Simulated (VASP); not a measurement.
# CaClF (P4/nmm) in VASP: further runs, part 2 of 2

VASP 6.6.1.

## 3. Single point, r2SCAN

File POSCAR:

```
CaClF
1.0
    3.9073988795      0.0000000000      0.0000000000
    0.0000000000      3.9073988795      0.0000000000
    0.0000000000      0.0000000000      6.9572141782
Ca Cl F
2 2 2
Direct
    0.5000000000      0.0000000000      0.1930368902
    0.0000000000      0.5000000000      0.8069631098
    0.5000000000      0.0000000000      0.6458072041
    0.0000000000      0.5000000000      0.3541927959
    0.0000000000      0.0000000000      0.0000000000
    0.5000000000      0.5000000000      0.0000000000
```

File INCAR.step1:

```
ALGO = Normal ; EDIFF = 1E-4
ENCUT = 520 ; GGA = PE
ISMEAR = 0 ; LASPH = True
LCHARG = False ; LREAL = False
LWAVE = True ; NBANDS = 33
NELM = 100 ; PREC = Accurate
SIGMA = 0.02
```

File INCAR.step2:

```
ALGO = Normal ; EDIFF = 1E-6
ENCUT = 520 ; ISIF = 2
ISMEAR = 0 ; ISTART = 1
LASPH = True ; LCHARG = False
LMIXTAU = True ; LREAL = False
LWAVE = False ; METAGGA = R2SCAN
NBANDS = 33 ; NELM = 100
PREC = Accurate ; SIGMA = 0.02
```

File KPOINTS:

```
k-points
0
Gamma
  6 6 4
```

Potentials or basis: VASP PAW PBE potentials, release 64 (Ca_sv, Cl, F).

Launch:

```console
> cat potpaw_PBE.64/Ca_sv/POTCAR potpaw_PBE.64/Cl/POTCAR potpaw_PBE.64/F/POTCAR > POTCAR
> cp INCAR.step1 INCAR
> mpirun -np 1 vasp_std > vasp.out
> cp INCAR.step2 INCAR
> mpirun -np 1 vasp_std > vasp.out
```

OUTCAR:

```text
EDIFF = 1E-6
   ENCUT = 520
   ISIF = 2
   ISMEAR = 0
   ISTART = 1
   LASPH = True
   LREAL = False
   METAGGA = R2SCAN
   NELM = 100
   PREC = Accurate

 ion  position               nearest neighbor table
   1  0.500  0.000  0.193-   5 2.37   6 2.37   6 2.37   5 2.37
   2  0.000  0.500  0.807-   5 2.37   6 2.37   5 2.37   6 2.37
   3  0.500  0.000  0.646-
   4  0.000  0.500  0.354-
   5  0.000  0.000  0.000-   1 2.37   2 2.37   2 2.37   1 2.37
   6  0.500  0.500  0.000-   1 2.37   2 2.37   1 2.37   2 2.37

  LATTYP: Found a simple tetragonal cell.
 ALAT       =     3.9073988795
 C/A-ratio  =     1.7805231543

  Lattice vectors:

 A1 = (   3.9073988795,   0.0000000000,   0.0000000000)
 A2 = (   0.0000000000,   3.9073988795,   0.0000000000)
 A3 = (   0.0000000000,   0.0000000000,   6.9572141782)

Analysis of symmetry for initial positions (statically):
=====================================================================
 Subroutine PRICEL returns:
 Original cell was already a primitive cell.

 Routine SETGRP: Setting up the symmetry group for a
 simple tetragonal supercell.

 Subroutine GETGRP returns: Found 16 space group operations
 (whereof  8 operations were pure point group operations)
 out of a pool of 16 trial point group operations.

The static configuration has the point symmetry D_2d.
 The point group associated with its full space group is D_4h.

Analysis of symmetry for dynamics (positions and initial velocities):
=====================================================================
 Subroutine PRICEL returns:
 Original cell was already a primitive cell.

 Routine SETGRP: Setting up the symmetry group for a
 simple tetragonal supercell.

 Subroutine GETGRP returns: Found 16 space group operations
 (whereof  8 operations were pure point group operations)
 out of a pool of 16 trial point group operations.

The dynamic configuration has the point symmetry D_2d.
 The point group associated with its full space group is D_4h.

 Subroutine INISYM returns: Found 16 space group operations
 (whereof  8 operations are pure point group operations),
 and found     1 'primitive' translations

----------------------------------------------------------------------------------------

                                     Primitive cell

  volume of cell :     106.2211

  direct lattice vectors                    reciprocal lattice vectors
     3.907398880  0.000000000  0.000000000     0.255924729  0.000000000  0.000000000
     0.000000000  3.907398880  0.000000000     0.000000000  0.255924729  0.000000000
     0.000000000  0.000000000  6.957214178     0.000000000  0.000000000  0.143735693

  length of vectors
     3.907398880  3.907398880  6.957214178     0.255924729  0.255924729  0.143735693

  position of ions in fractional coordinates (direct lattice)
     0.500000000  0.000000000  0.193036890
     0.000000000  0.500000000  0.806963110
     0.500000000  0.000000000  0.645807204
     0.000000000  0.500000000  0.354192796
     0.000000000  0.000000000  0.000000000
     0.500000000  0.500000000  0.000000000

  ion indices of the primitive-cell ions
   primitive index   ion index
                 1           1
                 2           2
                 3           3
[... 25 lines left out ...]
 Subroutine IBZKPT returns following result:
 ===========================================

 Found     30 irreducible k-points:

 Following reciprocal coordinates:
            Coordinates               Weight
  0.000000  0.000000  0.000000      1.000000
  0.166667  0.000000  0.000000      4.000000
  0.333333  0.000000  0.000000      4.000000
  0.500000  0.000000  0.000000      2.000000
  0.166667  0.166667  0.000000      4.000000
  0.333333  0.166667  0.000000      8.000000
[... 16 lines left out ...]
  0.333333  0.000000  0.500000      4.000000
  0.500000  0.000000  0.500000      2.000000
 [... further k-points ...]
   k-points           NKPTS =     30   k-points in BZ     NKDIM =     30   number of bands    NBANDS=     33
   number of dos      NEDOS =    301   number of ions     NIONS =      6
   total plane-waves  NPLWV =  48600
   dimension x,y,z NGX =    30 NGY =   30 NGZ =   54
   dimension x,y,z NGXF=    60 NGYF=   60 NGZF=  108
   ions per type =               2   2   2
   NGX,Y,Z   is equivalent  to a cutoff of  12.76, 12.76, 12.90 a.u.
   NGXF,Y,Z  is equivalent  to a cutoff of  25.53, 25.53, 25.81 a.u.
 SYSTEM =  unknown system
   PREC   = accura    normal or accurate (medium, high low for compatibility)
   ISTART =      1    job   : 0-new  1-cont  2-samecut
   ICHARG =      0    charge: 1-file 2-atom 10-const
   ISPIN  =      1    spin polarized calculation?
   LNONCOLLINEAR =      F non collinear calculations
   LSORBIT =      F    spin-orbit coupling
   LASPH  =      T    aspherical Exc in radial PAW
   ENCUT  =  520.0 eV  38.22 Ry    6.18 a.u.   7.27  7.27 12.94*2*pi/ulx,y,z
   NELM   =    100;   NELMIN=  2; NELMDL=  0     # of ELM steps
   EDIFF  = 0.1E-05   stopping-criterion for ELM
   LREAL  =      F    real-space projection
   EDIFFG = 0.1E-04   stopping-criterion for IOM
   NSW    =      0    number of steps for IOM
   IBRION =     -1    ionic relax: 0-MD 1-quasi-New 2-CG
   NFREE  =      0    steps in history (QN), initial steepest desc. (CG)
   ISIF   =      2    stress and relaxation
   ISYM   =      2    0-nonsym 1-usesym 2-fastsym
   POTIM  = 0.5000    time-step for ionic-motion
   TEBEG  =    0.0;   TEEND  =   0.0 temperature during run
   PSTRESS=    0.0 pullay stress
   NELECT =      48.0000    total number of electrons
   NUPDOWN=      -1.0000    fix difference up-down
   EMIN   =  10.00;   EMAX   =-10.00  energy-range for DOS
   EFERMI =   0.00;   METHOD = LEGACY
   ISMEAR =     0;   SIGMA  =   0.02  broadening in eV -4-tet -1-fermi 0-gaus
   EFERMI_NEDOS =   21; number of points for ismear=-14 and -15
   IALGO  =     38    algorithm
   IMIX   =      4    mixing-type and parameters
     AMIX     =   0.40;   BMIX     =  1.00
     AMIX_MAG =   1.60;   BMIX_MAG =  1.00
  volume/ion in A,a.u.               =      17.70       119.47
  Fermi-wavevector in a.u.,A,eV,Ry     =   1.256276  2.374017 21.473104  1.578229
  Thomas-Fermi vector in A             =   2.389992
   LORBIT       =      0    0 simple, 1 ext, 2 COOP (PROOUT), +10 PAW based schemes
   METAGGA = R2SCAN    functional components
   LHFCALC =     F    Hartree Fock is set to
   AEXX    =    0.0000 exact exchange contribution
   IVDW    =     0    specifies the selected vdW correction
   LEPSILON=     F    determine dielectric tensor
   LRPA    =     F    only Hartree local field effects (RPA)
 non-spin polarized calculation
 Gauss-broadening in eV      SIGMA  =   0.02
  energy-cutoff  :      520.00
  volume of cell :      106.22
 maximum number of plane-waves:      2900
 NGX is ok and might be reduce to    30
   NGX = 15   NGY = 15   NGZ = 25

 number of electron      48.0000008 magnetization

 Free energy of the ion-electron system (eV)
  ---------------------------------------------------
  ext. energy  EPLUGINS =         0.00000000
  ---------------------------------------------------
  free energy    TOTEN  =       -53.38788031 eV

  energy without entropy =      -53.38788031  energy(sigma->0) =      -53.38788031

 E-fermi :   0.8063     XC(G=0): -10.0799

 val. band max:        0.6604978722   @ k =   0.1667   0.1667   0.0000
 cond. band min:       6.9567078589   @ k =   0.0000   0.0000   0.0000
 fundamental gap:      6.2962099866
 Fermi energy:         0.8062808856

 k-point     1 :       0.0000    0.0000    0.0000
  band No.  band energies     occupation
      1     -38.8323      2.00000
      2     -38.8113      2.00000
      3     -22.1777      2.00000
      4     -21.4631      2.00000
      5     -18.9437      2.00000
      6     -18.9437      2.00000
[... 853 lines left out ...]
     32       9.2599      0.00000
     33       9.4137      0.00000

 [... further k-points ...]
[... 5 lines left out ...]
  --------------------------------------------------------------------------------------
  -------------------------------------------------------------------------------------
  Total       -1.2181031     -1.2181031     -1.2284688      0.0000000      0.0000000     -0.0000000
  in kB      -18.3731564    -18.3731564    -18.5295061      0.0000000      0.0000000     -0.0000000
  external PRESSURE =     -18.4252730 kB  Pullay stress =       0.0000000 kB

 VOLUME and BASIS-vectors are now :
 -----------------------------------------------------------------------------
  energy-cutoff  :      520.00
  volume of cell :      106.22
      direct lattice vectors                 reciprocal lattice vectors
     3.907398880  0.000000000  0.000000000     0.255924729  0.000000000  0.000000000
     0.000000000  3.907398880  0.000000000     0.000000000  0.255924729  0.000000000
     0.000000000  0.000000000  6.957214178     0.000000000  0.000000000  0.143735693

 POSITION                                       TOTAL-FORCE (eV/Angst)
 -----------------------------------------------------------------------------------
      1.95370      0.00000      1.34300         0.000000      0.000000     -0.043107
      0.00000      1.95370      5.61422        -0.000000      0.000000      0.043107
      1.95370      0.00000      4.49302        -0.000000      0.000000      0.070029
      0.00000      1.95370      2.46420        -0.000000      0.000000     -0.070029
      0.00000      0.00000      0.00000        -0.000000     -0.000000     -0.000000
      1.95370      1.95370      0.00000        -0.000000      0.000000     -0.000000
 -----------------------------------------------------------------------------------
    total drift:                                0.000000      0.000000     -0.000000

  FREE ENERGIE OF THE ION-ELECTRON SYSTEM (eV)
  ---------------------------------------------------
  free  energy   TOTEN  =       -53.3878803071 eV

  energy  without entropy=      -53.3878803071  energy(sigma->0) =      -53.38788031
```

Wall time 5.5 min (1 thread of Intel Xeon Platinum 8259CL at 2.50GHz (Skylake/Cascade Lake), shared host); peak memory 0.27 GiB.

What came out:

| Property | Result |
| --- | --- |
| Free energy | -53.3879 eV |
| Pressure | -1.8 GPa |
| Largest force | 0.070 eV/Å |
| Band gap on the k mesh | 6.30 eV, indirect (least direct gap 6.31 eV) |

Forces in eV/Å, atoms in the order of the input:
```
Ca   0.000  0.000 -0.043
Ca   0.000  0.000  0.043
Cl   0.000  0.000  0.070
Cl   0.000  0.000 -0.070
F    0.000  0.000  0.000
F    0.000  0.000  0.000
```

Levels at points of the mesh, in eV from the valence-band top:
```
           k point  band 22  band 23  band 24  band 25  band 26  band 27
(0.00, 0.00, 0.00)    -0.03    -0.03    -0.02     6.30     7.05     7.16
(0.50, 0.00, 0.00)    -0.57    -0.28    -0.28     7.29     7.29     7.67
(0.50, 0.50, 0.00)    -0.75    -0.59    -0.59     7.76     7.76     8.38
(0.00, 0.00, 0.50)    -0.59    -0.06    -0.06     6.77     7.17     7.76
(0.50, 0.00, 0.50)    -0.55    -0.10    -0.10     7.36     7.36     7.98
(0.50, 0.50, 0.50)    -0.76    -0.68    -0.68     8.22     8.22     8.30
```

Caveat: the PAW data sets were made with another functional, which shifts forces and pressure a little.
